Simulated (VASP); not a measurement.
# RbInH3 (Fm-3m) in VASP: single point with r2SCAN

Aim: the single point of RbInH3 with r2SCAN.

Everything below comes from runs of VASP 6.6.1. Logs are shortened: lines on timing, memory, paths and dates and some standing lists are left out, and cuts for length are marked.

## (1) The crystal as given

Symmetry: Fm-3m, No. 225, cubic system. Conventional cell: a = 8.849 Å, b = 8.849 Å, c = 8.849 Å, α = 90.00°, β = 90.00°, γ = 90.00°. Around Rb (site symmetry -43m) lie 12 H at 3.14 Å. Around In (site symmetry m-3m) lie 6 H at 1.99 Å. In (site symmetry m-3m) is surrounded by 6 H at 2.43 Å. Around H (site symmetry 4mm) lie 1 In at 1.99 Å.

The cell comes from a database or a generator and needn't be the stable form of this composition.

## (2) Single point, r2SCAN

POSCAR

```
RbInH3
1.0
    0.0000000000      4.4246940000      4.4246940000
    4.4246940000      0.0000000000      4.4246940000
    4.4246940000      4.4246940000      0.0000000000
Rb In H
2 2 6
Direct
    0.2500000000      0.2500000000      0.2500000000
    0.7500000000      0.7500000000      0.7500000000
    0.0000000000      0.0000000000      0.0000000000
    0.5000000000      0.5000000000      0.5000000000
    0.2251580000      0.7748420000      0.7748420000
    0.2251580000      0.7748420000      0.2251580000
    0.7748420000      0.2251580000      0.7748420000
    0.7748420000      0.7748420000      0.2251580000
    0.2251580000      0.2251580000      0.7748420000
    0.7748420000      0.2251580000      0.2251580000
```

INCAR.step1

```
ALGO = Normal ; EDIFF = 1E-4
ENCUT = 520 ; GGA = PE
ISMEAR = 0 ; LASPH = True
LCHARG = False ; LREAL = False
LWAVE = True ; NBANDS = 36
NELM = 80 ; PREC = Accurate
SIGMA = 0.01
```

INCAR.step2

```
ALGO = Normal ; EDIFF = 1E-7
ENCUT = 520 ; ISIF = 2
ISMEAR = 0 ; ISTART = 1
LASPH = True ; LCHARG = True
LELF = True ; LMIXTAU = True
LREAL = False ; LVHAR = True
LWAVE = False ; METAGGA = R2SCAN
NBANDS = 36 ; NELM = 80
PREC = Accurate ; SIGMA = 0.01
```

KPOINTS

```
k-points
0
Gamma
  3 3 3
```

Potentials or basis: VASP PAW PBE potentials, release 64 (Rb_sv, In_d, H).

Launch:

```bash
cat potpaw_PBE.64/Rb_sv/POTCAR potpaw_PBE.64/In_d/POTCAR potpaw_PBE.64/H/POTCAR > POTCAR
cp INCAR.step1 INCAR
mpirun -np 1 vasp_std > vasp.out
cp INCAR.step2 INCAR
mpirun -np 1 vasp_std > vasp.out
```

OUTCAR:

```text
EDIFF = 1E-7
   ENCUT = 520
   ISIF = 2
   ISMEAR = 0
   ISTART = 1
   LASPH = True
   LREAL = False
   METAGGA = R2SCAN
   NELM = 80
   PREC = Accurate

 ion  position               nearest neighbor table
   1  0.250  0.250  0.250-   7 3.14   8 3.14  10 3.14   5 3.14   6 3.14   8 3.14   5 3.14   7 3.14
                             9 3.14   6 3.14   9 3.14  10 3.14   4 3.83   3 3.83   3 3.83   3 3.83
   2  0.750  0.750  0.750-   5 3.14   7 3.14   8 3.14   6 3.14   8 3.14  10 3.14   7 3.14   9 3.14
                            10 3.14   5 3.14   6 3.14   9 3.14   3 3.83   4 3.83   4 3.83   4 3.83
   3  0.000  0.000  0.000-   5 1.99   6 1.99   7 1.99   8 1.99   9 1.99  10 1.99   1 3.83   2 3.83
                             2 3.83   2 3.83   2 3.83   1 3.83   1 3.83   1 3.83
   4  0.500  0.500  0.500-   5 2.43   6 2.43   7 2.43   8 2.43   9 2.43  10 2.43   1 3.83   2 3.83
                             1 3.83   1 3.83   1 3.83   2 3.83   2 3.83   2 3.83
   5  0.225  0.775  0.775-   3 1.99   4 2.43   2 3.14   2 3.14   1 3.14   1 3.14
   6  0.225  0.775  0.225-   3 1.99   4 2.43   1 3.14   2 3.14   2 3.14   1 3.14
   7  0.775  0.225  0.775-   3 1.99   4 2.43   2 3.14   2 3.14   1 3.14   1 3.14
   8  0.775  0.775  0.225-   3 1.99   4 2.43   2 3.14   2 3.14   1 3.14   1 3.14
   9  0.225  0.225  0.775-   3 1.99   4 2.43   1 3.14   2 3.14   2 3.14   1 3.14
  10  0.775  0.225  0.225-   3 1.99   4 2.43   1 3.14   2 3.14   2 3.14   1 3.14

  LATTYP: Found a face centered cubic cell.
 ALAT       =     8.8493880000

  Lattice vectors:

 A1 = (   0.0000000000,   4.4246940000,   4.4246940000)
 A2 = (   4.4246940000,   0.0000000000,   4.4246940000)
 A3 = (   4.4246940000,   4.4246940000,   0.0000000000)

Analysis of symmetry for initial positions (statically):
=====================================================================
 Subroutine PRICEL returns:
 Original cell was already a primitive cell.

 Routine SETGRP: Setting up the symmetry group for a
 face centered cubic supercell.

 Subroutine GETGRP returns: Found 48 space group operations
 (whereof 48 operations were pure point group operations)
 out of a pool of 48 trial point group operations.

The static configuration has the point symmetry O_h .

Analysis of symmetry for dynamics (positions and initial velocities):
=====================================================================
 Subroutine PRICEL returns:
 Original cell was already a primitive cell.

 Routine SETGRP: Setting up the symmetry group for a
 face centered cubic supercell.

 Subroutine GETGRP returns: Found 48 space group operations
 (whereof 48 operations were pure point group operations)
 out of a pool of 48 trial point group operations.

The dynamic configuration has the point symmetry O_h .

 Subroutine INISYM returns: Found 48 space group operations
 (whereof 48 operations are pure point group operations),
 and found     1 'primitive' translations

----------------------------------------------------------------------------------------

                                     Primitive cell

  volume of cell :     173.2526

  direct lattice vectors                    reciprocal lattice vectors
     0.000000000  4.424694000  4.424694000    -0.113002165  0.113002165  0.113002165
     4.424694000  0.000000000  4.424694000     0.113002165 -0.113002165  0.113002165
     4.424694000  4.424694000  0.000000000     0.113002165  0.113002165 -0.113002165

  length of vectors
     6.257462264  6.257462264  6.257462264     0.195725491  0.195725491  0.195725491

  position of ions in fractional coordinates (direct lattice)
     0.250000000  0.250000000  0.250000000
     0.750000000  0.750000000  0.750000000
     0.000000000  0.000000000  0.000000000
     0.500000000  0.500000000  0.500000000
     0.225158000  0.774842000  0.774842000
     0.225158000  0.774842000  0.225158000
     0.774842000  0.225158000  0.774842000
     0.774842000  0.774842000  0.225158000
     0.225158000  0.225158000  0.774842000
     0.774842000  0.225158000  0.225158000

  ion indices of the primitive-cell ions
   primitive index   ion index
                 1           1
                 2           2
                 3           3
                 4           4
                 5           5
                 6           6
                 7           7
                 8           8
                 9           9
                10          10

----------------------------------------------------------------------------------------

 KPOINTS: k-points

Automatic generation of k-mesh.
 Grid dimensions read from file:
 generate k-points for:    3    3    3

 Generating k-lattice:

  Cartesian coordinates                     Fractional coordinates (reciprocal lattice)
    -0.037667388  0.037667388  0.037667388     0.333333333  0.000000000  0.000000000
     0.037667388 -0.037667388  0.037667388     0.000000000  0.333333333  0.000000000
     0.037667388  0.037667388 -0.037667388     0.000000000  0.000000000  0.333333333

  Length of vectors
     0.065241830  0.065241830  0.065241830

  Shift w.r.t. Gamma in fractional coordinates (k-lattice)
     0.000000000  0.000000000  0.000000000

 Subroutine IBZKPT returns following result:
 ===========================================

 Found      4 irreducible k-points:

 Following reciprocal coordinates:
            Coordinates               Weight
  0.000000  0.000000  0.000000      1.000000
  0.333333  0.000000  0.000000      8.000000
  0.333333  0.333333  0.000000      6.000000
 -0.333333  0.333333  0.000000     12.000000
   k-points           NKPTS =      4   k-points in BZ     NKDIM =      4   number of bands    NBANDS=     36
   number of dos      NEDOS =    301   number of ions     NIONS =     10
   total plane-waves  NPLWV = 110592
   dimension x,y,z NGX =    48 NGY =   48 NGZ =   48
   dimension x,y,z NGXF=    96 NGYF=   96 NGZF=   96
   ions per type =               2   2   6
   NGX,Y,Z   is equivalent  to a cutoff of  12.75, 12.75, 12.75 a.u.
   NGXF,Y,Z  is equivalent  to a cutoff of  25.50, 25.50, 25.50 a.u.
 SYSTEM =  unknown system
   PREC   = accura    normal or accurate (medium, high low for compatibility)
   ISTART =      1    job   : 0-new  1-cont  2-samecut
   ICHARG =      0    charge: 1-file 2-atom 10-const
   ISPIN  =      1    spin polarized calculation?
   LNONCOLLINEAR =      F non collinear calculations
   LSORBIT =      F    spin-orbit coupling
   LASPH  =      T    aspherical Exc in radial PAW
   ENCUT  =  520.0 eV  38.22 Ry    6.18 a.u.  11.63 11.63 11.63*2*pi/ulx,y,z
   NELM   =     80;   NELMIN=  2; NELMDL=  0     # of ELM steps
   EDIFF  = 0.1E-06   stopping-criterion for ELM
   LREAL  =      F    real-space projection
   EDIFFG = 0.1E-05   stopping-criterion for IOM
   NSW    =      0    number of steps for IOM
   IBRION =     -1    ionic relax: 0-MD 1-quasi-New 2-CG
   NFREE  =      0    steps in history (QN), initial steepest desc. (CG)
   ISIF   =      2    stress and relaxation
   ISYM   =      2    0-nonsym 1-usesym 2-fastsym
   POTIM  = 0.5000    time-step for ionic-motion
   TEBEG  =    0.0;   TEEND  =   0.0 temperature during run
   PSTRESS=    0.0 pullay stress
   NELECT =      50.0000    total number of electrons
   NUPDOWN=      -1.0000    fix difference up-down
   EMIN   =  10.00;   EMAX   =-10.00  energy-range for DOS
   EFERMI =   0.00;   METHOD = LEGACY
   ISMEAR =     0;   SIGMA  =   0.01  broadening in eV -4-tet -1-fermi 0-gaus
   EFERMI_NEDOS =   21; number of points for ismear=-14 and -15
   IALGO  =     38    algorithm
   IMIX   =      4    mixing-type and parameters
     AMIX     =   0.40;   BMIX     =  1.00
     AMIX_MAG =   1.60;   BMIX_MAG =  1.00
  volume/ion in A,a.u.               =      17.33       116.92
  Fermi-wavevector in a.u.,A,eV,Ry     =   1.081861  2.044421 15.924584  1.170424
  Thomas-Fermi vector in A             =   2.217888
   LORBIT       =      0    0 simple, 1 ext, 2 COOP (PROOUT), +10 PAW based schemes
   METAGGA = R2SCAN    functional components
   LHFCALC =     F    Hartree Fock is set to
   AEXX    =    0.0000 exact exchange contribution
   IVDW    =     0    specifies the selected vdW correction
   LEPSILON=     F    determine dielectric tensor
   LRPA    =     F    only Hartree local field effects (RPA)
 non-spin polarized calculation
 Gauss-broadening in eV      SIGMA  =   0.01
  energy-cutoff  :      520.00
  volume of cell :      173.25
 maximum number of plane-waves:      4693
 NGX is ok and might be reduce to    48
   NGX = 23   NGY = 23   NGZ = 23

 number of electron      50.0000021 magnetization

 Free energy of the ion-electron system (eV)
  ---------------------------------------------------
  ext. energy  EPLUGINS =         0.00000000
  ---------------------------------------------------
  free energy    TOTEN  =       -94.06228297 eV

  energy without entropy =      -94.06228297  energy(sigma->0) =      -94.06228297

 E-fermi :   2.6118     XC(G=0):  -8.8057

 val. band max:        2.5207298845   @ k =  -0.3333   0.3333   0.0000
 cond. band min:       3.0713553376   @ k =   0.3333   0.0000   0.0000
 fundamental gap:      0.5506254530
 Fermi energy:         2.6117636479

 k-point     1 :       0.0000    0.0000    0.0000
  band No.  band energies     occupation
      1     -26.2088      2.00000
      2     -26.1833      2.00000
      3     -12.4867      2.00000
      4     -12.4867      2.00000
      5     -12.3545      2.00000
      6     -12.3545      2.00000
[... 28 lines left out ...]
     35       9.9110      0.00000
     36       9.9110      0.00000

 k-point     2 :       0.3333    0.0000    0.0000
  band No.  band energies     occupation
      1     -26.2021      2.00000
      2     -26.1894      2.00000
      3     -12.4685      2.00000
      4     -12.4685      2.00000
      5     -12.3511      2.00000
      6     -12.3511      2.00000
[... 28 lines left out ...]
     35       9.1883      0.00000
     36       9.3601      0.00000

 k-point     3 :       0.3333    0.3333    0.0000
  band No.  band energies     occupation
      1     -26.2020      2.00000
      2     -26.1893      2.00000
      3     -12.4854      2.00000
      4     -12.4630      2.00000
      5     -12.3551      2.00000
      6     -12.3489      2.00000
[... 28 lines left out ...]
     35       9.5370      0.00000
     36       9.5370      0.00000

 k-point     4 :      -0.3333    0.3333    0.0000
  band No.  band energies     occupation
      1     -26.1956      2.00000
      2     -26.1956      2.00000
      3     -12.4696      2.00000
      4     -12.4675      2.00000
      5     -12.3492      2.00000
      6     -12.3483      2.00000
[... 28 lines left out ...]
     35       8.7735      0.00000
     36       9.0222      0.00000

------------------------ aborting loop because EDIFF is reached ----------------------------------------

  FORCE on cell =-STRESS in cart. coord.  units (eV):
  Direction    XX          YY          ZZ          XY          YZ          ZX
  --------------------------------------------------------------------------------------
  -------------------------------------------------------------------------------------
  Total       -1.0471148     -1.0471148     -1.0471148     -0.0000000      0.0000000      0.0000000
  in kB       -9.6833397     -9.6833397     -9.6833397     -0.0000000      0.0000000      0.0000000
  external PRESSURE =      -9.6833397 kB  Pullay stress =       0.0000000 kB

 VOLUME and BASIS-vectors are now :
 -----------------------------------------------------------------------------
  energy-cutoff  :      520.00
  volume of cell :      173.25
      direct lattice vectors                 reciprocal lattice vectors
     0.000000000  4.424694000  4.424694000    -0.113002165  0.113002165  0.113002165
     4.424694000  0.000000000  4.424694000     0.113002165 -0.113002165  0.113002165
     4.424694000  4.424694000  0.000000000     0.113002165  0.113002165 -0.113002165

 POSITION                                       TOTAL-FORCE (eV/Angst)
 -----------------------------------------------------------------------------------
      2.21235      2.21235      2.21235        -0.000000      0.000000      0.000000
      6.63704      6.63704      6.63704        -0.000000      0.000000      0.000000
      0.00000      0.00000      0.00000        -0.000000      0.000000      0.000000
      4.42469      4.42469      4.42469        -0.000000      0.000000      0.000000
      6.85688      4.42469      4.42469         0.005780      0.000000      0.000000
      4.42469      1.99251      4.42469        -0.000000     -0.005780      0.000000
      4.42469      6.85688      4.42469        -0.000000      0.005780      0.000000
      4.42469      4.42469      6.85688        -0.000000      0.000000      0.005780
      4.42469      4.42469      1.99251        -0.000000      0.000000     -0.005780
      1.99251      4.42469      4.42469        -0.005780      0.000000      0.000000
 -----------------------------------------------------------------------------------
    total drift:                               -0.000000     -0.000000     -0.000000

  FREE ENERGIE OF THE ION-ELECTRON SYSTEM (eV)
  ---------------------------------------------------
  free  energy   TOTEN  =       -94.0622829724 eV

  energy  without entropy=      -94.0622829724  energy(sigma->0) =      -94.06228297
```

Run time: 4.4 min. Hardware: 1 thread of Intel Xeon Platinum 8175M at 2.50GHz (Skylake/Cascade Lake), shared host; peak memory 0.37 GiB.

What came out:

```yaml
Free_energy: -94.0623 eV
Pressure: -1.0 GPa
Largest_force: 0.006 eV/Å
Band_gap_on_the_k_mesh: 0.55 eV, indirect (least direct gap 1.62 eV)
```

Forces on the atoms (eV/Å):
```
Rb   0.000  0.000  0.000
Rb   0.000  0.000  0.000
In   0.000  0.000  0.000
In   0.000  0.000  0.000
H    0.006  0.000  0.000
H    0.000 -0.006  0.000
H    0.000  0.006  0.000
H    0.000  0.000  0.006
H    0.000  0.000 -0.006
H   -0.006  0.000  0.000
```

Levels at points of the mesh, in eV from the valence-band top:
```tsv
k point	band 23	band 24	band 25	band 26	band 27	band 28
(0.00, 0.00, 0.00)	-3.98	-1.88	-1.88	2.14	2.14	2.14
```

Caveat: the PAW data sets were made with another functional, which shifts forces and pressure a little; spin-orbit coupling is left out, which moves the levels of the heavy elements; an odd mesh through Γ misses points on the zone boundary, where band edges often lie. r2SCAN opens gaps a little over a GGA but as a rule still falls short of measured ones.
